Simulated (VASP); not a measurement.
# Ga4CN4 (a cell with a defect) in VASP: a series of runs

The runs below take Ga4CN4 (a cell with a defect) through single point, with PBE.

Everything below comes from runs of VASP 6.6.1. Logs are shortened: lines on timing, memory, paths and dates and some standing lists are left out, and cuts for length are marked.

### Step 1. The crystal as given

The cell holds a defect, 9 atoms: a = 6.374 Å, b = 6.374 Å, c = 3.187 Å, α = 60.00°, β = 60.00°, γ = 60.00°.

### Step 2. Single point, PBE

File INCAR:

```
ALGO = Fast
EDIFF = 1E-6
ENCUT = 520
GGA = PE
ISIF = 2
ISMEAR = -1
LASPH = T
LCHARG = F
LREAL = F
LWAVE = F
NBANDS = 48
NELM = 100
PREC = Accurate
SIGMA = 0.1
```

File KPOINTS:

```
k-points
0
Gamma
  4 4 4
```

File POSCAR:

```
Ga4CN4
1.0
    0.0000000000      4.5070000000      4.5070000000
    4.5070000000      0.0000000000      4.5070000000
    2.2535000000      2.2535000000      0.0000000000
Ga N C
4 4 1
Direct
    0.0000000000      0.0000000000      0.0000000000
    0.0000000000      0.5000000000      0.0000000000
    0.5000000000      0.0000000000      0.0000000000
    0.5000000000      0.5000000000      0.0000000000
    0.3750000000      0.3750000000      0.7500000000
    0.3750000000      0.8750000000      0.7500000000
    0.8750000000      0.3750000000      0.7500000000
    0.8750000000      0.8750000000      0.7500000000
    0.2383838473     -0.1016026181      0.2618162858
```

Potentials or basis: VASP PAW PBE potentials, release 64 (Ga_d, N, C).

Launch:

```sh
$ cat potpaw_PBE.64/Ga_d/POTCAR potpaw_PBE.64/N/POTCAR potpaw_PBE.64/C/POTCAR > POTCAR
$ mpirun -np 1 vasp_std > vasp.out
```

OUTCAR:

```text
EDIFF = 1E-6
   ENCUT = 520
   GGA = PE
   ISIF = 2
   ISMEAR = -1
   LASPH = T
   LREAL = F
   NELM = 100
   PREC = Accurate

 ion  position               nearest neighbor table
   1  0.000  0.000  0.000-   9 1.78   6 1.95   7 1.95   8 1.95   8 1.95   9 2.29
   2  0.000  0.500  0.000-   7 1.95   5 1.95   7 1.95   8 1.95
   3  0.500  0.000  0.000-   9 1.74   5 1.95   6 1.95   8 1.95   6 1.95
   4  0.500  0.500  0.000-   5 1.95   5 1.95   6 1.95   7 1.95
   5  0.375  0.375  0.750-   2 1.95   3 1.95   4 1.95   4 1.95
   6  0.375  0.875  0.750-   9 1.46   1 1.95   3 1.95   4 1.95   3 1.95
   7  0.875  0.375  0.750-   1 1.95   2 1.95   4 1.95   2 1.95
   8  0.875  0.875  0.750-   1 1.95   2 1.95   3 1.95   1 1.95
   9  0.238  0.898  0.262-   6 1.46   3 1.74   1 1.78   1 2.29

  LATTYP: Found a base centered orthorhombic cell.
 ALAT       =     6.3738605256
 B/A-ratio  =     1.4142135624
 C/A-ratio  =     0.5000000000

  Lattice vectors:

 A1 = (  -2.2535000000,   2.2535000000,  -4.5070000000)
 A2 = (  -2.2535000000,   2.2535000000,   4.5070000000)
 A3 = (   2.2535000000,   2.2535000000,   0.0000000000)

Analysis of symmetry for initial positions (statically):
=====================================================================
 Subroutine PRICEL returns:
 Original cell was already a primitive cell.

 Routine SETGRP: Setting up the symmetry group for a
 base centered orthorhombic supercell.

 Subroutine GETGRP returns: Found  1 space group operations
 (whereof  1 operations were pure point group operations)
 out of a pool of  8 trial point group operations.

The static configuration has the point symmetry C_1 .

Analysis of symmetry for dynamics (positions and initial velocities):
=====================================================================
 Subroutine PRICEL returns:
 Original cell was already a primitive cell.

 Routine SETGRP: Setting up the symmetry group for a
 base centered orthorhombic supercell.

 Subroutine GETGRP returns: Found  1 space group operations
 (whereof  1 operations were pure point group operations)
 out of a pool of  8 trial point group operations.

The dynamic configuration has the point symmetry C_1 .

 Subroutine INISYM returns: Found  1 space group operations
 (whereof  1 operations are pure point group operations),
 and found     1 'primitive' translations

----------------------------------------------------------------------------------------

                                     Primitive cell

  volume of cell :      91.5509

  direct lattice vectors                    reciprocal lattice vectors
     0.000000000  4.507000000  4.507000000    -0.110938540  0.110938540  0.110938540
     4.507000000  0.000000000  4.507000000     0.110938540 -0.110938540  0.110938540
     2.253500000  2.253500000  0.000000000     0.221877080  0.221877080 -0.221877080

  length of vectors
     6.373860526  6.373860526  3.186930263     0.192151188  0.192151188  0.384302376

  position of ions in fractional coordinates (direct lattice)
     0.000000000  0.000000000  0.000000000
     0.000000000  0.500000000  0.000000000
     0.500000000  0.000000000  0.000000000
     0.500000000  0.500000000  0.000000000
     0.375000000  0.375000000  0.750000000
     0.375000000  0.875000000  0.750000000
     0.875000000  0.375000000  0.750000000
     0.875000000  0.875000000  0.750000000
     0.238383847  0.898397382  0.261816286

  ion indices of the primitive-cell ions
   primitive index   ion index
                 1           1
                 2           2
                 3           3
                 4           4
                 5           5
                 6           6
                 7           7
                 8           8
                 9           9

----------------------------------------------------------------------------------------

 KPOINTS: k-points

Automatic generation of k-mesh.
 Grid dimensions read from file:
 generate k-points for:    4    4    4

 Generating k-lattice:

  Cartesian coordinates                     Fractional coordinates (reciprocal lattice)
    -0.027734635  0.027734635  0.027734635     0.250000000  0.000000000  0.000000000
     0.027734635 -0.027734635  0.027734635     0.000000000  0.250000000  0.000000000
     0.055469270  0.055469270 -0.055469270     0.000000000  0.000000000  0.250000000

  Length of vectors
     0.048037797  0.048037797  0.096075594

  Shift w.r.t. Gamma in fractional coordinates (k-lattice)
     0.000000000  0.000000000  0.000000000

 Subroutine IBZKPT returns following result:
 ===========================================

 Found     36 irreducible k-points:

 Following reciprocal coordinates:
            Coordinates               Weight
  0.000000  0.000000  0.000000      1.000000
  0.250000  0.000000  0.000000      2.000000
  0.000000 -0.250000  0.000000      2.000000
  0.500000  0.000000  0.000000      1.000000
  0.000000  0.500000  0.000000      1.000000
  0.250000  0.250000  0.000000      2.000000
[... 16 lines left out ...]
  0.250000  0.250000  0.250000      2.000000
 -0.250000  0.250000  0.250000      2.000000
 [... further k-points ...]
   k-points           NKPTS =     36   k-points in BZ     NKDIM =     36   number of bands    NBANDS=     48
   number of dos      NEDOS =    301   number of ions     NIONS =      9
   total plane-waves  NPLWV =  55296
   dimension x,y,z NGX =    48 NGY =   48 NGZ =   24
   dimension x,y,z NGXF=    96 NGYF=   96 NGZF=   48
   ions per type =               4   4   1
   NGX,Y,Z   is equivalent  to a cutoff of  12.52, 12.52, 12.52 a.u.
   NGXF,Y,Z  is equivalent  to a cutoff of  25.04, 25.04, 25.04 a.u.
 SYSTEM =  unknown system
   PREC   = accura    normal or accurate (medium, high low for compatibility)
   ISTART =      0    job   : 0-new  1-cont  2-samecut
   ICHARG =      2    charge: 1-file 2-atom 10-const
   ISPIN  =      1    spin polarized calculation?
   LNONCOLLINEAR =      F non collinear calculations
   LSORBIT =      F    spin-orbit coupling
   LASPH  =      T    aspherical Exc in radial PAW
   ENCUT  =  520.0 eV  38.22 Ry    6.18 a.u.  11.85 11.85  5.93*2*pi/ulx,y,z
   NELM   =    100;   NELMIN=  2; NELMDL= -5     # of ELM steps
   EDIFF  = 0.1E-05   stopping-criterion for ELM
   LREAL  =      F    real-space projection
   EDIFFG = 0.1E-04   stopping-criterion for IOM
   NSW    =      0    number of steps for IOM
   IBRION =     -1    ionic relax: 0-MD 1-quasi-New 2-CG
   NFREE  =      0    steps in history (QN), initial steepest desc. (CG)
   ISIF   =      2    stress and relaxation
   ISYM   =      2    0-nonsym 1-usesym 2-fastsym
   POTIM  = 0.5000    time-step for ionic-motion
   TEBEG  =    0.0;   TEEND  =   0.0 temperature during run
   PSTRESS=    0.0 pullay stress
   NELECT =      76.0000    total number of electrons
   NUPDOWN=      -1.0000    fix difference up-down
   EMIN   =  10.00;   EMAX   =-10.00  energy-range for DOS
   EFERMI =   0.00;   METHOD = LEGACY
   ISMEAR =    -1;   SIGMA  =   0.10  broadening in eV -4-tet -1-fermi 0-gaus
   EFERMI_NEDOS =   21; number of points for ismear=-14 and -15
   IALGO  =     68    algorithm
   IMIX   =      4    mixing-type and parameters
     AMIX     =   0.40;   BMIX     =  1.00
     AMIX_MAG =   1.60;   BMIX_MAG =  1.00
  volume/ion in A,a.u.               =      10.17        68.65
  Fermi-wavevector in a.u.,A,eV,Ry     =   1.538598  2.907528 32.208848  2.367284
  Thomas-Fermi vector in A             =   2.644944
   LORBIT       =      0    0 simple, 1 ext, 2 COOP (PROOUT), +10 PAW based schemes
   GGA     = PE    functional components
   LHFCALC =     F    Hartree Fock is set to
   AEXX    =    0.0000 exact exchange contribution
   IVDW    =     0    specifies the selected vdW correction
   LEPSILON=     F    determine dielectric tensor
   LRPA    =     F    only Hartree local field effects (RPA)
 non-spin polarized calculation
 RMM-DIIS sequential band-by-band and
  energy-cutoff  :      520.00
  volume of cell :       91.55
 maximum number of plane-waves:      2492
   NGX = 23   NGY = 23   NGZ = 11

 number of electron      76.0000016 magnetization

 Free energy of the ion-electron system (eV)
  ---------------------------------------------------
  ext. energy  EPLUGINS =         0.00000000
  ---------------------------------------------------
  free energy    TOTEN  =       -47.18081884 eV

  energy without entropy =      -47.10134176  energy(sigma->0) =      -47.14108030

 E-fermi :   8.0977     XC(G=0): -12.1187

 val. band max:        8.0887509885   @ k =   0.5000  -0.2500  -0.2500
 cond. band min:       8.1080618831   @ k =  -0.2500   0.2500   0.2500
 fundamental gap:      0.0193108946
 Fermi energy:         8.0976728701

 k-point     1 :       0.0000    0.0000    0.0000
  band No.  band energies     occupation
      1     -12.9418      2.00000
      2      -9.6439      2.00000
      3      -9.1283      2.00000
      4      -8.7979      2.00000
      5      -8.0117      2.00000
      6      -7.8516      2.00000
[... 40 lines left out ...]
     47      15.3879      0.00000
     48      16.1809      0.00000

 k-point     2 :       0.2500    0.0000    0.0000
  band No.  band energies     occupation
      1     -12.9014      2.00000
      2      -9.6463      2.00000
      3      -9.0823      2.00000
      4      -8.8326      2.00000
      5      -8.0228      2.00000
      6      -7.8516      2.00000
[... 40 lines left out ...]
     47      15.3378      0.00000
     48      16.0560      0.00000

 k-point     3 :       0.0000   -0.2500    0.0000
  band No.  band energies     occupation
      1     -12.9165      2.00000
      2      -9.5720      2.00000
      3      -9.1592      2.00000
      4      -8.7925      2.00000
      5      -8.0056      2.00000
      6      -7.8499      2.00000
[... 40 lines left out ...]
     47      15.5576      0.00000
     48      15.8332      0.00000

 k-point     4 :       0.5000    0.0000    0.0000
  band No.  band energies     occupation
      1     -12.8593      2.00000
      2      -9.6540      2.00000
      3      -8.9878      2.00000
      4      -8.9139      2.00000
      5      -8.0483      2.00000
      6      -7.8422      2.00000
[... 958 lines left out ...]
     47      15.0499      0.00000
     48      15.5815      0.00000

 k-point    23 :       0.2500    0.2500    0.2500
  band No.  band energies     occupation
      1     -12.5736      2.00000
      2      -9.4390      2.00000
      3      -8.9682      2.00000
      4      -8.7638      2.00000
      5      -8.1660      2.00000
      6      -7.8595      2.00000
[... 40 lines left out ...]
     47      15.5557      0.00000
     48      15.8795      0.00000

 k-point    24 :      -0.2500    0.2500    0.2500
  band No.  band energies     occupation
      1     -12.5193      2.00000
      2      -9.3889      2.00000
      3      -8.8863      2.00000
      4      -8.8368      2.00000
      5      -8.2301      2.00000
      6      -7.8347      2.00000
[... 40 lines left out ...]
     47      15.0278      0.00000
     48      15.7889      0.00000

 [... further k-points ...]
[... 5 lines left out ...]
  --------------------------------------------------------------------------------------
  -------------------------------------------------------------------------------------
  Total       14.2284956     21.7572280     24.1794522      1.7781127      7.2225220     -2.8535053
  in kB      249.0043252    380.7601336    423.1500201     31.1176783    126.3970051    -49.9374758
  external PRESSURE =     350.9714930 kB  Pullay stress =       0.0000000 kB

 VOLUME and BASIS-vectors are now :
 -----------------------------------------------------------------------------
  energy-cutoff  :      520.00
  volume of cell :       91.55
      direct lattice vectors                 reciprocal lattice vectors
     0.000000000  4.507000000  4.507000000    -0.110938540  0.110938540  0.110938540
     4.507000000  0.000000000  4.507000000     0.110938540 -0.110938540  0.110938540
     2.253500000  2.253500000  0.000000000     0.221877080  0.221877080 -0.221877080

 POSITION                                       TOTAL-FORCE (eV/Angst)
 -----------------------------------------------------------------------------------
      0.00000      0.00000      0.00000         1.522856     -5.775937     -1.758277
      2.25350      0.00000      2.25350        -0.271700      0.270816     -0.495058
      0.00000      2.25350      2.25350         0.931595      1.698881      6.700149
      2.25350      2.25350      4.50700        -1.092552      0.598908     -0.457197
      3.38025      3.38025      3.38025        -0.147954      0.022303      0.322926
      5.63375      3.38025      5.63375        -1.420030      3.300111     -0.384870
      3.38025      5.63375      5.63375         0.131741     -0.370873      0.062881
      5.63375      5.63375      7.88725         1.723945     -0.393805     -3.354605
      4.63908      1.66440      5.12347        -1.377901      0.649596     -0.635950
 -----------------------------------------------------------------------------------
    total drift:                               -0.000148      0.000196     -0.000163

  FREE ENERGIE OF THE ION-ELECTRON SYSTEM (eV)
  ---------------------------------------------------
  free  energy   TOTEN  =       -47.1808188354 eV

  energy  without entropy=      -47.1013417604  energy(sigma->0) =      -47.14108030
```

Run time: 1.8 min. Hardware: 1 thread of Intel Xeon 6975P-C (Granite Rapids), shared host; peak memory 0.29 GiB.

Results:

```
Free energy            : -47.1808 eV
Pressure               : 35.1 GPa
Largest force          : 6.975 eV/Å
Band gap on the k mesh : none (metal or under the smearing width)
```

Forces in eV/Å, atoms in the order of the input:
```
Ga   1.523 -5.776 -1.758
Ga  -0.272  0.271 -0.495
Ga   0.932  1.699  6.700
Ga  -1.093  0.599 -0.457
N   -0.148  0.022  0.323
N   -1.420  3.300 -0.385
N    0.132 -0.371  0.063
N    1.724 -0.394 -3.355
C   -1.378  0.650 -0.636
```

Levels at points of the mesh, in eV from the Fermi level:
```csv
k point,band 35,band 36,band 37,band 38,band 39,band 40,band 41,band 42
"(0.00, 0.00, 0.00)",-2.34,-2.28,-2.17,-1.04,-0.39,0.75,2.78,3.17
"(0.50, 0.00, 0.00)",-3.09,-2.61,-2.55,0.05,1.37,2.06,2.21,3.37
"(0.00, 0.50, 0.00)",-3.39,-2.43,-2.40,-0.26,0.66,1.98,2.98,3.34
"(0.50, 0.50, 0.00)",-3.61,-3.11,-3.09,-0.17,1.15,2.31,3.31,4.22
"(0.00, 0.00, 0.50)",-3.37,-3.15,-2.65,-1.89,0.75,1.75,2.58,3.42
"(0.50, 0.00, 0.50)",-4.18,-3.96,-1.90,-0.44,2.43,2.92,3.23,3.28
"(0.00, 0.50, 0.50)",-3.83,-3.78,-2.31,-0.26,1.72,2.64,3.30,3.76
"(0.50, 0.50, 0.50)",-3.84,-3.21,-0.84,-0.22,2.33,3.26,3.87,4.39
```

Caveat: the k mesh is coarse (spacing up to 0.60 Å⁻¹), so the values aren't converged; the pressure on the cell as given is tens of GPa.

### Step 3. Single point, PBE

File INCAR:

```
SYSTEM = Ga4CN4
ALGO = Normal
EDIFF = 1E-6
ENCUT = 520
GGA = PE
ISIF = 2
ISMEAR = -1
LASPH = .TRUE.
LCHARG = .FALSE.
LREAL = .FALSE.
LWAVE = .FALSE.
NBANDS = 48
NELM = 100
PREC = Accurate
SIGMA = 0.1
```

File KPOINTS:

```
k-points
0
G
  4 4 4
  0 0 0
```

POSCAR: that of step 2 with these lines changed.

```diff
@@ -16,2 +16,2 @@
     0.8750000000      0.8750000000      0.7500000000
-    0.2383838473     -0.1016026181      0.2618162858
+    0.2949170180     -0.2050829820      0.2757625915
```

Potentials or basis: VASP PAW PBE potentials, release 64 (Ga_d, N, C).

Launch:

```sh
$ cat potpaw_PBE.64/Ga_d/POTCAR potpaw_PBE.64/N/POTCAR potpaw_PBE.64/C/POTCAR > POTCAR
$ mpirun -np 1 vasp_std > vasp.out
```

Wall time 68 s (1 thread of Intel Xeon 6975P-C (Granite Rapids), shared host); peak memory 0.26 GiB.

It converged, with:

* Free energy: -47.7973 eV
* Pressure: 33.0 GPa
* Largest force: 4.054 eV/Å
* Band gap on the k mesh: none (metal or under the smearing width)

Forces on the atoms (eV/Å):
```
Ga   1.142 -2.415 -1.060
Ga   0.007  0.007 -0.046
Ga   1.114  1.114  3.735
Ga  -2.415  1.142 -1.060
N   -0.603  1.556 -1.858
N   -0.954 -0.954  2.150
N    0.052  0.052  0.051
N    1.556 -0.603 -1.858
C    0.100  0.100 -0.053
```

Stress tensor (GPa, compression positive):
```
32.37  3.66 -1.88
 3.66 32.37 -1.88
-1.88 -1.88 34.30
```

Levels at points of the mesh, in eV from the Fermi level:
```csv
k point,band 35,band 36,band 37,band 38,band 39,band 40,band 41,band 42
"(0.00, 0.00, 0.00)",-2.89,-2.84,-2.79,-1.57,-0.21,0.56,1.95,2.69
"(0.50, 0.00, 0.00)",-3.72,-3.10,-3.06,-0.32,0.89,1.38,2.51,2.87
"(0.50, 0.50, 0.00)",-4.09,-3.79,-3.63,-0.05,1.23,2.01,2.20,3.79
"(0.00, 0.00, 0.50)",-3.96,-3.55,-3.32,-1.91,0.07,1.39,2.24,3.04
"(0.50, 0.00, 0.50)",-4.53,-4.45,-2.36,-0.48,1.33,2.26,2.73,3.28
"(0.50, 0.50, 0.50)",-4.57,-3.68,-1.74,0.26,1.69,2.73,3.55,3.61
```

Caveat: the k mesh is coarse (spacing up to 0.60 Å⁻¹), so the values aren't converged; the pressure on the cell as given is tens of GPa.
